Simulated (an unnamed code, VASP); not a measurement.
**BaS in two plane-wave programs**

One calculation is typed for both programs; each brings its own data sets and cutoff. How far apart do they land? The cell is taken from a series of runs on this material, whose earlier steps may have relaxed, scaled, displaced or heated it; both programs get it as it stands.

Program: the unnamed code. Level of theory: plane waves, with VASP 6.6.1 beside it; single point at PBEsol with D3(BJ). Results are calculated unless marked as measured.

## 1. The structure

The structure is cubic, space group Fm-3m (No. 225). Conventional cell: a = 6.289 Å, b = 6.289 Å, c = 6.289 Å, α = 90.00°, β = 90.00°, γ = 90.00°. Nearest to Ba lie 6 S at 3.14 Å. S has 6 Ba at 3.14 Å nearest. Farther neighbours and most contacts between anions are not listed.

## 2. The unnamed code: single point, PBEsol with D3(BJ)

The unnamed code runs on its default PAW (the set named soft_2) files.

A single point gives forces, pressure and levels at one fixed geometry, so differences don't come from the geometry; what else differs is listed under the comparison.

File input.yaml:

```yaml
crystal:
  lattice:
    - [0.0, 3.14453158, 3.14453158]
    - [3.14453158, 0.0, 3.14453158]
    - [3.14453158, 3.14453158, 0.0]
  atoms:
    - { symbol: Ba, position: [0.0, 0.0, 0.0] }
    - { symbol: S, position: [0.5, 0.5, 0.5] }
hamiltonian:
  xc: pbesol
  pseudopotentials: { kind: paw }
  dispersion: d3bj
kpoints:
  mp_grid: { grid: [6, 6, 6] }
scf:
  occupations: { method: gaussian, width: 0.03 }
  n_extra_bands: 4
output:
  forces: true
  stress: true
  eigenvalues: true
```

Command:

```bash
> dft run input.yaml --threads 4 --pin off --max-ram 9216MiB --backend cpu --events-out ev --progress --plain --runs-dir out
```

Numbers of over 12 decimals in the logs are rounded to 6 here.

The program printed:

```text
scf.n_extra_bands = 4 over 8 filled bands (N_el = 16.0): the run solves 12 bands
Engine: dft, x86_64-unknown-linux-gnu
Pseudopotentials: kind: paw
Pseudopotential: Ba, paw, valence charge 10, recommended cutoff 420 eV (normal), Ba.paw
Pseudopotential: S, paw, valence charge 6, recommended cutoff 420 eV (normal), S.paw
Functional definition: PBEsol
  exchange = pbesol_x
  correlation = pbesol_c
Crystal: 2 atoms, lattice volume = 62.187 Å³
Basis set: ecut = 420 eV, 1243 PW (Γ), exchange–correlation on 60×60×60 points (8 copies of the dense FFT grid, shifted against one another)
Bands: 12, of which v1, the nominal top of the filled ones, is band 8 counted from 1 (7 counted from 0)
Symmetry: 48 space group operations
Space group: Fm-3m (ITA 225), of the structure as read, at distance tolerance 4.0e-5 Å
k-points: 16 of 216
Non-local potential: Ba, projectors of the file, l = 0: 3, l = 1: 2, l = 2: 2, l = 3: 2
Non-local potential: S, projectors of the file, l = 0: 2, l = 1: 2, l = 2: 2
PAW form: soft (Blöchl's): semilocal exchange-correlation on the pseudo side does not see the compensation charge
PAW frozen core: Ba, regenerated for the run's functional, and the local potential with it (the file was generated under x = pbe(κ = 0.804, μ = 0.219515), c = pbe(β = 0.066725))
PAW frozen core: S, regenerated for the run's functional, and the local potential with it (the file was generated under x = pbe(κ = 0.804, μ = 0.219515), c = pbe(β = 0.066725))
PAW one-centre angular grid: Ba, 194 points (default); XC on 64 Gauss nodes
PAW one-centre angular grid: S, 110 points (default); XC on 64 Gauss nodes
Initial density: superposition of atomic densities (neutral atoms: chi_scale 0, normalization atom), corrected by the library's trained network
Initial wavefunctions: pseudopotential atomic-orbital guess
Functional: x = pbesol(κ = 0.804, μ = 0.123457), c = pbesol(β = 0.046)
SCF iter   1: F=—  HF=-6752.433775 eV  |F-HF|=—  |Δ(HF+E_count)|=         —  Δρ=4.58e-3  dr2=2.82e-2  ethr=1.77e-3  ⟨swp⟩=9.3  Hψ=1559  notcnv=0
preconditioner: auto → none  [insulator: Δε(μ)=1.871 eV  Ē_g=11.902 eV  σ=0.030 eV  W_gap=1.00  n_scr=14 (ndim 8)  ℏωp=17.6 eV  f_vac=0.000  D(μ)=0.00/eV (n_scr^D=0)  ε∞_Penn≈3.2]
SCF iter   2: F=—  HF=-6752.425986 eV  |F-HF|=—  |Δ(HF+E_count)|=   7.79e-3  Δρ=1.76e-3  dr2=2.65e-3  ethr=1.77e-4  ⟨swp⟩=3.1  Hψ=496  notcnv=0
SCF iter   3: F=—  HF=-6752.425191 eV  |F-HF|=—  |Δ(HF+E_count)|=   7.94e-4  Δρ=5.78e-4  dr2=1.77e-4  ethr=1.65e-5  ⟨swp⟩=2.0  Hψ=296  notcnv=0
SCF iter   4: F=—  HF=-6752.425206 eV  |F-HF|=—  |Δ(HF+E_count)|=   1.43e-5  Δρ=7.38e-5  dr2=2.46e-6  ethr=1.10e-6  ⟨swp⟩=2.0  Hψ=299  notcnv=0
SCF iter   5: F=—  HF=-6752.425192 eV  |F-HF|=—  |Δ(HF+E_count)|=   1.39e-5  Δρ=2.51e-5  dr2=7.11e-7  ethr=1.54e-8  ⟨swp⟩=2.4  Hψ=305  notcnv=0
SCF iter   6: F=-6752.425192 eV  HF=-6752.425192 eV  |F-HF|=2.50e-8  |Δ(HF+E_count)|=   2.16e-7  Δρ=5.55e-6  dr2=3.70e-8  ethr=6.25e-10  ⟨swp⟩=3.5  Hψ=795  notcnv=0
SCF 1 converged in 6 iterations: F = -6752.425192 eV  dr2 = 3.70e-8
  greatest PAW one-centre occupation: 0.955 electrons in one spin orbital (limit 2), on the Ba atom at site 0 (counted from 0), in its partial waves of l = 0
SCF converged after 6 iterations
Free energy (F): -6752.425192 eV
Harris-Foulkes:  -6752.425192 eV  (|F-HF|=2.50e-8)
Internal energy: -6752.425192 eV  (E = F + TS)
E sigma→0 (E₀):  -6752.425192 eV
Fermi energy:    7.127065 eV
--- Per-component energies (eV) ---
  E_band       = -44.506429
  E_kinetic    = 277.170395
  E_local      = -384.987290  (includes V_loc(G=0)·N_el)
  E_nonlocal   = 86.846791
  E_hartree    = 121.675238
  E_xc         = -264.477022
  E_vxc        = -224.905615  (∫ρ·V_xc dr)
  E_paw        = -5724.689955  (= ΣΔE_a)
  E_vpaw       = -41.984128  (= ΣTr[D̂ρ^β])
  E_aug_tail   = 0.000000  (compensation charges beyond the density's cutoff)
  E_ewald      = -863.545541
  E_disp       = -0.631190  (pairwise vdW)
  E_core_change = 0.213382  (= ΣΔE_core)
  E_smearing   = -0.000000  (= −TS)
  E_closure    = 0.000000  (closes the sum)
  Σ components = -6752.425192   (vs F -6752.425192, Δ=0.00e0)
--- Forces (eV/Å), atoms counted from 1 ---
  atom   1  Ba    -0.00000000    -0.00000000    -0.00000000
  atom   2  S      0.00000000    -0.00000000    -0.00000000
  max |Σ_I F_I| component: 4.60e-30 eV/Å
--- Stress (GPa, compression-positive) ---
       -0.732616      -0.000000       0.000000
        0.000000      -0.732616       0.000000
        0.000000      -0.000000      -0.732616
  P = ⅓ Tr σ = -0.7326 GPa (-7.326 kbar)
--- Band table (eV; the first three rows and the last of 16) ---
  k-point 0: bands = [... 4 lower, -4.2191, 6.1266, 6.1266, 6.1266, 9.8635, 10.0146, 10.0146, 10.0146]
  k-point 1: bands = [... 4 lower, -3.5763, 5.4525, 5.7744, 5.7744, 10.0088, 10.4250, 10.4250, 10.8718]
  k-point 2: bands = [... 4 lower, -2.9516, 4.5041, 5.2330, 5.2330, 10.5282, 11.5405, 11.5405, 12.3723]
  k-point 15: bands = [... 4 lower, -3.5582, 5.2173, 5.7068, 5.8116, 9.2514, 11.6419, 12.5531, 13.3297]
```

The job ended after 0.9 s (4 threads of Intel Xeon Platinum 8259CL at 2.50GHz (Skylake/Cascade Lake), shared host; peak memory 0.38 GiB).

Reading the cycles: dr2 is the Hartree energy of the density residual (eV), the measure of convergence; HF is the Harris–Foulkes estimate of the energy, which meets the free energy F at convergence.

The run ends at a pressure of -0.73 GPa.

## 3. VASP: single point, PBEsol with D3(BJ)

The same cell, functional, mesh and smearing now go to VASP, with its own data sets and cutoff.

Lines of VASP's logs that name or quote its potential files are left out.

File INCAR:

```
SYSTEM = BaS
PREC = Accurate
ENCUT = 520
EDIFF = 1E-06
NELM = 100
ISMEAR = 0
SIGMA = 0.03
LREAL = .FALSE.
ALGO = Normal
GGA = PS
IVDW = 12
NBANDS = 14
LORBIT = 11
LWAVE = .FALSE.
LCHARG = .FALSE.
KPAR = 2
ISIF = 2
```

File POSCAR:

```
BaS
1.0
    0.0000000000      3.1445315800      3.1445315800
    3.1445315800      0.0000000000      3.1445315800
    3.1445315800      3.1445315800      0.0000000000
Ba S
1 1
Direct
    0.0000000000      0.0000000000      0.0000000000
    0.5000000000      0.5000000000      0.5000000000
```

File KPOINTS:

```
Automatic mesh
0
Gamma
6 6 6
0 0 0
```

PAW data sets: Ba_sv_GW and S_GW (PBE family, release 64).

Command:

```bash
> mpirun -np 2 vasp_std
```

The program printed:

```text
[banner, memory and clock lines left out]
running    2 mpi-ranks, on    1 nodes
 distrk:  each k-point on    1 cores,    2 groups
 distr:  one band on    1 cores,    1 groups

 POSCAR found type information on POSCAR BaS
 POSCAR found :  2 types and       2 ions
|                                                                             |
|               ----> ADVICE to this user running VASP <----                  |
|                                                                             |
|     You enforced a specific xc type in the INCAR file but a different       |
|     [... a line on the potential file left out ...]
|     I HOPE YOU KNOW WHAT YOU ARE DOING!                                     |
|                                                                             |

 LDA part: xc-table for (Slater+PW92), standard interpolation
 POSCAR, INCAR and KPOINTS ok, starting setup
 FFT: planning ... GRIDC
 FFT: planning ... GRID_SOFT
 FFT: planning ... GRID
 WAVECAR not read
 entering main loop
       N       E                     dE             d eps       ncg     rms          rms(c)
DAV:   1     0.145281052017E+03    0.14528E+03   -0.60123E+03   448   0.104E+03
DAV:   2     0.678031117589E+01   -0.13850E+03   -0.12785E+03   582   0.304E+02
DAV:   3    -0.124949883648E+02   -0.19275E+02   -0.17778E+02   816   0.113E+02
DAV:   4    -0.129582251077E+02   -0.46324E+00   -0.46165E+00   724   0.195E+01
DAV:   5    -0.129677417029E+02   -0.95166E-02   -0.95113E-02   692   0.232E+00    0.416E+00
DAV:   6    -0.121776311701E+02    0.79011E+00   -0.13193E+00   632   0.707E+00    0.179E+00
DAV:   7    -0.121585012645E+02    0.19130E-01   -0.45549E-01   762   0.475E+00    0.171E+00
DAV:   8    -0.121568986812E+02    0.16026E-02   -0.31778E-02   612   0.114E+00    0.800E-01
DAV:   9    -0.121573811571E+02   -0.48248E-03   -0.62378E-03   666   0.799E-01    0.911E-02
DAV:  10    -0.121574364400E+02   -0.55283E-04   -0.53644E-04   646   0.147E-01    0.331E-02
DAV:  11    -0.121575056193E+02   -0.69179E-04   -0.90089E-05   640   0.101E-01    0.891E-03
DAV:  12    -0.121575037198E+02    0.18995E-05   -0.10327E-05   644   0.276E-02    0.356E-03
DAV:  13    -0.121575036903E+02    0.29555E-07   -0.29909E-06   606   0.129E-02
   1 F= -.12788464E+02 E0= -.12788464E+02  d E =-.480243E-28
```

From OUTCAR (step 3):

```text
ion  position               nearest neighbor table
   1  0.000  0.000  0.000-
   2  0.500  0.500  0.500-

  LATTYP: Found a face centered cubic cell.
 ALAT       =     6.2890631600

 Subroutine GETGRP returns: Found 48 space group operations
 (whereof 48 operations were pure point group operations)

The static configuration has the point symmetry O_h .

 Found     16 irreducible k-points:

   k-points           NKPTS =     16   k-points in BZ     NKDIM =     16   number of bands    NBANDS=     14

   dimension x,y,z NGX =    36 NGY =   36 NGZ =   36
   dimension x,y,z NGXF=    72 NGYF=   72 NGZF=   72

   ENCUT  =  520.0 eV  38.22 Ry    6.18 a.u.   8.27  8.27  8.27*2*pi/ulx,y,z

   NELECT =      16.0000    total number of electrons

 k-points in reciprocal lattice and weights: Automatic mesh
   0.00000000  0.00000000  0.00000000       0.005
   0.16666667  0.00000000  0.00000000       0.037
   0.33333333  0.00000000  0.00000000       0.037
   0.50000000  0.00000000  0.00000000       0.019
   0.16666667  0.16666667  0.00000000       0.028
   0.33333333  0.16666667  0.00000000       0.111
   0.50000000  0.16666667  0.00000000       0.111
  -0.33333333  0.16666667  0.00000000       0.111
  -0.16666667  0.16666667  0.00000000       0.056
[...]
-0.33333333  0.33333333  0.16666667       0.111
  -0.33333333  0.50000000  0.16666667       0.056

 average (electrostatic) potential at core
       1 -81.0467       2 -89.1170

 E-fermi :   3.4508

 k-point     1 :       0.0000    0.0000    0.0000
  band No.  band energies     occupation
    ...
      4      -7.5704      2.00000
      5      -7.1218      2.00000
      6       3.2246      2.00000
      7       3.2246      2.00000
      8       3.2246      2.00000
      9       6.9631      0.00000
     10       7.1121      0.00000
     11       7.1121      0.00000
     12       7.1121      0.00000
     13       8.1118      0.00000
    ...

 k-point     2 :       0.1667    0.0000    0.0000
  band No.  band energies     occupation
    ...
      4      -7.5818      2.00000
      5      -6.4785      2.00000
      6       2.5502      2.00000
      7       2.8721      2.00000
      8       2.8721      2.00000
      9       7.1068      0.00000
     10       7.5230      0.00000
     11       7.5230      0.00000
     12       7.9714      0.00000
     13       8.9015      0.00000
    ...

 k-point     3 :       0.3333    0.0000    0.0000
  band No.  band energies     occupation
    ...
      4      -7.6040      2.00000
      5      -5.8536      2.00000
      6       1.6013      2.00000
      7       2.3304      2.00000
      8       2.3304      2.00000
      9       7.6269      0.00000
     10       8.6399      0.00000
     11       8.6399      0.00000
     12       9.4713      0.00000
     13      10.6679      0.00000
    ...

 Edisp (eV)   -0.63096

  Total      -0.28812    -0.28812    -0.28812    -0.00000     0.00000    -0.00000
  in kB      -7.42316    -7.42316    -7.42316    -0.00000     0.00000    -0.00000
  external pressure =       -7.42 kB  Pullay stress =        0.00 kB

  energy-cutoff  :      520.00
  volume of cell :       62.19
      direct lattice vectors                 reciprocal lattice vectors
     0.000000000  3.144531580  3.144531580    -0.159006194  0.159006194  0.159006194
     3.144531580  0.000000000  3.144531580     0.159006194 -0.159006194  0.159006194
     3.144531580  3.144531580  0.000000000     0.159006194  0.159006194 -0.159006194

 POSITION                                       TOTAL-FORCE (eV/Angst)
 -----------------------------------------------------------------------------------
      0.00000      0.00000      0.00000         0.000000     -0.000000      0.000000
      3.14453      3.14453      3.14453        -0.000000      0.000000     -0.000000
 -----------------------------------------------------------------------------------
    total drift:                                0.000000      0.000000      0.000000

  FREE ENERGIE OF THE ION-ELECTRON SYSTEM (eV)
  ---------------------------------------------------
  free  energy   TOTEN  =       -12.7884637584 eV

  energy  without entropy=      -12.7884637584  energy(sigma->0) =      -12.78846376

 total charge
# of ion       s       p       d       f       tot
--------------------------------------------------
    1        1.825   4.532   0.122   0.015   6.494
    2        1.306   2.387   0.004   0.000   3.698
--------------------------------------------------
tot          3.131   6.919   0.126   0.015  10.191

[... 3 further parts left out ...]
```

The gap is read on the k-mesh alone, so it is an upper bound where the band edges lie off the mesh.

## 4. Side by side

Known differences besides the potentials themselves: the cutoff is 420 eV in the unnamed code and 520 eV in VASP; the unnamed code makes its cores anew for this functional, VASP keeps those of its PBE data sets; VASP leaves aspherical gradient terms in its spheres out (LASPH is not set), the unnamed code keeps them. Total energies have different zeros and are not compared.

Both answers:

```
              quantity  unnamed  VASP  difference
        pressure (GPa)   -0.73  -0.74       +0.01
gap on the k mesh (eV)   2.001  2.000      +0.001
```

A gap on the mesh is an upper bound, since the band edges may lie between its points.

## 5. What the set-up changes

Further runs change the set-up of one program: the unnamed code's method, potentials or start, or VASP's data sets, cutoff or form of LDA. The table gives the unnamed code less VASP for each quantity, since a change that brings one quantity closer may part another.

```
                                                         run  pressure (GPa)  gap on the k mesh (eV)
                                                    as above          0.0097                  0.0011
VASP with the data sets Ba_sv and S_h and a cutoff of 650 eV           -0.76                    0.11
```

## 6. Results

| Quantity | Value |
| --- | --- |
| difference in gap on the k mesh (single point, PBEsol with D3(BJ)) | 0.0011 eV |

**Reading.** The difference in gap on the k mesh is 0.0011 eV (single point, PBEsol with D3(BJ)), within the 0.08 eV picked in this series as the mark of a large difference. Single point, PBEsol with D3(BJ), VASP with the data sets Ba_sv and S_h and a cutoff of 650 eV: the difference in pressure goes from 0.0097 to -0.76 GPa; the difference in gap on the k mesh goes from 0.0011 to 0.11 eV. How closely two codes agree says nothing of how well the functional describes the real material.

[Lines on the potential files, build, host, timing and source positions are cut from VASP's logs without a mark.]

[Logs are printed without paths, hosts, clocks, repeated set-up lines and the standing remarks that a program may print on its own settings, such as how far it seeks lower states.]

[Hosts, paths, dates, database ids (printed as entryN), source tags and the programs' standing remarks are cut or masked in the printed files.]
